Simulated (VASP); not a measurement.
# K3Ag12Se8 (a cell with a defect) in VASP: notebook, part 3 of 3

VASP 6.6.1.

### Step 5. Single point, PBE

The input, INCAR:

```
PREC = Accurate
ENCUT = 520
EDIFF = 1E-6
ISMEAR = -1
SIGMA = 0.1
LREAL = Auto
LASPH = T
NELM = 100
ALGO = Fast
ISIF = 2
LWAVE = F
LCHARG = F
GGA = PE
NBANDS = 120
```

The input, KPOINTS:

```
regular mesh
0
Gamma
  2 2 2
```

The input, POSCAR:

```
K3Ag12Se8
1.0
   -0.0000002600      8.8232620000     -0.0000001300
    8.3573440700     -2.2058152500      0.0000000300
    3.8015500000      0.0000000000     -7.9522570000
Ag K Se
12 3 8
Direct
    0.3618468561      0.3621067608      0.5853079150
    0.1680956207      0.6038877020      0.4264486166
    0.3170560788      0.2140010828      0.3312239488
    0.1752090902      0.7308294328      0.6801323196
    0.0464208395      0.1694281644      0.5549535181
    0.4518967481      0.8737805241      0.4253264158
    0.8328185686      0.3970284587      0.5717122703
    0.6390421745      0.6387794873      0.4128329776
    0.8256965658      0.2701187839      0.3179965010
    0.6838418580      0.7869235102      0.6668050259
    0.5489999686      0.1271410018      0.5727648053
    0.9545001400      0.8314471552      0.4431453738
    0.0606051821      0.2559536210      0.9585112755
    0.5004842708      1.0004604186     -0.0009090545
    0.9402573427      0.7450043164      0.0396561505
    0.2534784651      0.0148126225      0.7397537539
    0.2176492115      0.9578866665      0.2401435216
    0.1291635420      0.4344728198      0.2429641039
    0.3964649677      0.5692449917      0.7281603154
    0.7832548626      0.0429745262      0.7579177710
    0.7474237672      0.9860448298      0.2585380393
    0.6044396653      0.4317140929      0.2698930548
    0.8717407035      0.5665227960      0.7551396922
```

Potentials or basis: VASP PAW PBE potentials, release 64 (Ag, K_sv, Se).

Launch:

```bash
cat potpaw_PBE.64/Ag/POTCAR potpaw_PBE.64/K_sv/POTCAR potpaw_PBE.64/Se/POTCAR > POTCAR
mpirun -np 1 vasp_std > vasp.out
```

OUTCAR:

```text
PREC = Accurate
   ENCUT = 520
   EDIFF = 1E-6
   ISMEAR = -1
   LREAL = Auto
   LASPH = T
   NELM = 100
   ISIF = 2
   GGA = PE

 ion  position               nearest neighbor table
   1  0.362  0.362  0.585-  19 2.55  16 2.63   8 2.83   5 2.93   2 2.94  11 2.96   3 2.99
   2  0.168  0.604  0.426-  18 2.57  17 2.72   4 2.87   1 2.94   6 2.95   7 3.00  12 3.09   5 3.31

   3  0.317  0.214  0.331-  17 2.61  22 2.64  18 2.71   5 2.94  11 2.96   1 2.99   6 3.24
   4  0.175  0.731  0.680-  19 2.62  23 2.63  16 2.64   2 2.87  12 2.87   6 2.95  13 3.66
   5  0.046  0.169  0.555-  20 2.62  16 2.68  18 2.69   9 2.87   1 2.93   3 2.94   7 3.09   2 3.31
[... 1198 lines left out ...]
  in kB       12.0701851      9.5665969     15.4964085      1.2505766      0.8238854     -1.4345230
  external PRESSURE =      12.3777302 kB  Pullay stress =       0.0000000 kB

 VOLUME and BASIS-vectors are now :
 -----------------------------------------------------------------------------
  energy-cutoff  :      520.00
  volume of cell :      586.39
      direct lattice vectors                 reciprocal lattice vectors
    -0.000000260  8.823262000 -0.000000130     0.029913807  0.113336769  0.014300196
     8.357344070 -2.205815250  0.000000030     0.119655240  0.000000004  0.057200789
     3.801550000  0.000000000 -7.952257000    -0.000000000 -0.000000002 -0.125750463

 POSITION                                       TOTAL-FORCE (eV/Angst)
 -----------------------------------------------------------------------------------
      5.25133      2.39393     -4.65452        -0.007696      0.000626      0.004163
      6.66806      0.15109     -3.39123         0.002937      0.001690     -0.007503
      3.04765      2.32542     -2.63398        -0.000751     -0.002505      0.001625
      8.69335     -0.06616     -5.40859         0.008819     -0.001718      0.001239
      3.52565      0.03586     -4.41313         0.000600      0.001199      0.006033
      8.91938      2.05981     -3.38230         0.003712     -0.003360      0.005659
[... 15 lines left out ...]
      4.63399      4.38085     -2.14626        -0.001477      0.000228      0.012699
      7.60533      6.44195     -6.00506         0.010421     -0.004359     -0.012025
 -----------------------------------------------------------------------------------
    total drift:                               -0.000660     -0.014620      0.002708

  FREE ENERGIE OF THE ION-ELECTRON SYSTEM (eV)
  ---------------------------------------------------
  free  energy   TOTEN  =       -71.1269706043 eV

  energy  without entropy=      -70.9710245415  energy(sigma->0) =      -71.04899757
```

stdout:

```text
POSCAR found type information on POSCAR AgK Se
 POSCAR found :  3 types and      23 ions
 scaLAPACK will be used
 LDA part: xc-table for (Slater+PW92), standard interpolation
 POSCAR, INCAR and KPOINTS ok, starting setup
 FFT: planning ... GRIDC
 FFT: planning ... GRID_SOFT
 FFT: planning ... GRID
 WAVECAR not read
 entering main loop
WARNING in EDDRMM: call to ZHEGV failed, returncode =   8  4     39
WARNING in EDDRMM: call to ZHEGV failed, returncode =   6  3     85
WARNING in EDDRMM: call to ZHEGV failed, returncode =   6  3     45
WARNING in EDDRMM: call to ZHEGV failed, returncode =   6  3    100
WARNING in EDDRMM: call to ZHEGV failed, returncode =   8  4     70
WARNING in EDDRMM: call to ZHEGV failed, returncode =   6  3     96
WARNING in EDDRMM: call to ZHEGV failed, returncode =   6  3     83
WARNING in EDDRMM: call to ZHEGV failed, returncode =   6  3     63
WARNING in EDDRMM: call to ZHEGV failed, returncode =   6  3     73
WARNING in EDDRMM: call to ZHEGV failed, returncode =   6  3     30
[... 26 lines left out ...]
WARNING in EDDRMM: call to ZHEGV failed, returncode =   8  4     19
WARNING in EDDRMM: call to ZHEGV failed, returncode =   8  4     15
WARNING in EDDRMM: call to ZHEGV failed, returncode =   8  4     14
WARNING in EDDRMM: call to ZHEGV failed, returncode =   8  4     15
WARNING in EDDRMM: call to ZHEGV failed, returncode =   8  4     18
WARNING in EDDRMM: call to ZHEGV failed, returncode =   6  3     52
WARNING in EDDRMM: call to ZHEGV failed, returncode =   6  3     89
WARNING in EDDRMM: call to ZHEGV failed, returncode =   6  3     52
WARNING in EDDRMM: call to ZHEGV failed, returncode =   6  3     97
WARNING in EDDRMM: call to ZHEGV failed, returncode =   6  3     98
```

Run time: 18 min. Hardware: 1 thread of AMD EPYC 9R45 (Zen 5), shared host; peak memory 0.83 GiB.

Results:

| Quantity | Value |
| --- | --- |
| Free energy | -71.1270 eV |
| Pressure | 1.2 GPa |
| Largest force | 0.018 eV/Å |
| Band gap on the k mesh | none (metal or under the smearing width) |

Forces on the atoms (eV/Å):
```
Ag  -0.008  0.001  0.004
Ag   0.003  0.002 -0.008
Ag  -0.001 -0.003  0.002
Ag   0.009 -0.002  0.001
Ag   0.001  0.001  0.006
Ag   0.004 -0.003  0.006
Ag  -0.004 -0.001  0.005
Ag   0.007 -0.001 -0.003
Ag  -0.009  0.002 -0.002
Ag   0.001  0.004 -0.003
Ag  -0.002  0.002 -0.006
Ag  -0.002  0.003 -0.004
K    0.000  0.004  0.000
K    0.000  0.002  0.000
K   -0.001 -0.005  0.004
Se  -0.008 -0.012 -0.001
Se   0.017 -0.003 -0.005
Se  -0.008  0.003  0.009
Se  -0.001 -0.004 -0.017
Se  -0.013  0.005  0.002
Se   0.006  0.011  0.007
Se  -0.001  0.000  0.013
Se   0.010 -0.004 -0.012
```

Levels at points of the mesh, in eV from the Fermi level:
```csv
k point,band 100,band 101,band 102,band 103,band 104,band 105,band 106,band 107
"(0.00, 0.00, 0.00)",-0.71,-0.52,-0.28,0.00,0.13,0.32,1.61,1.91
"(0.50, 0.00, 0.00)",-0.59,-0.57,-0.38,-0.31,-0.29,1.38,1.43,2.13
"(0.00, 0.50, 0.00)",-0.80,-0.68,-0.48,-0.32,0.05,1.19,1.44,2.03
"(0.50, 0.50, 0.00)",-0.92,-0.86,-0.77,-0.51,-0.47,1.43,1.63,1.76
"(0.00, 0.00, 0.50)",-0.76,-0.63,-0.24,-0.06,0.01,1.19,1.57,1.64
"(0.50, 0.00, 0.50)",-0.76,-0.71,-0.52,-0.30,-0.28,1.66,1.70,2.30
"(0.00, 0.50, 0.50)",-0.80,-0.53,-0.44,-0.29,0.09,1.43,1.56,1.76
"(0.50, 0.50, 0.50)",-0.91,-0.89,-0.74,-0.64,-0.54,1.51,1.75,2.08
```

Caveat: the k mesh is coarse (spacing up to 0.42 Å⁻¹), so the values aren't converged.
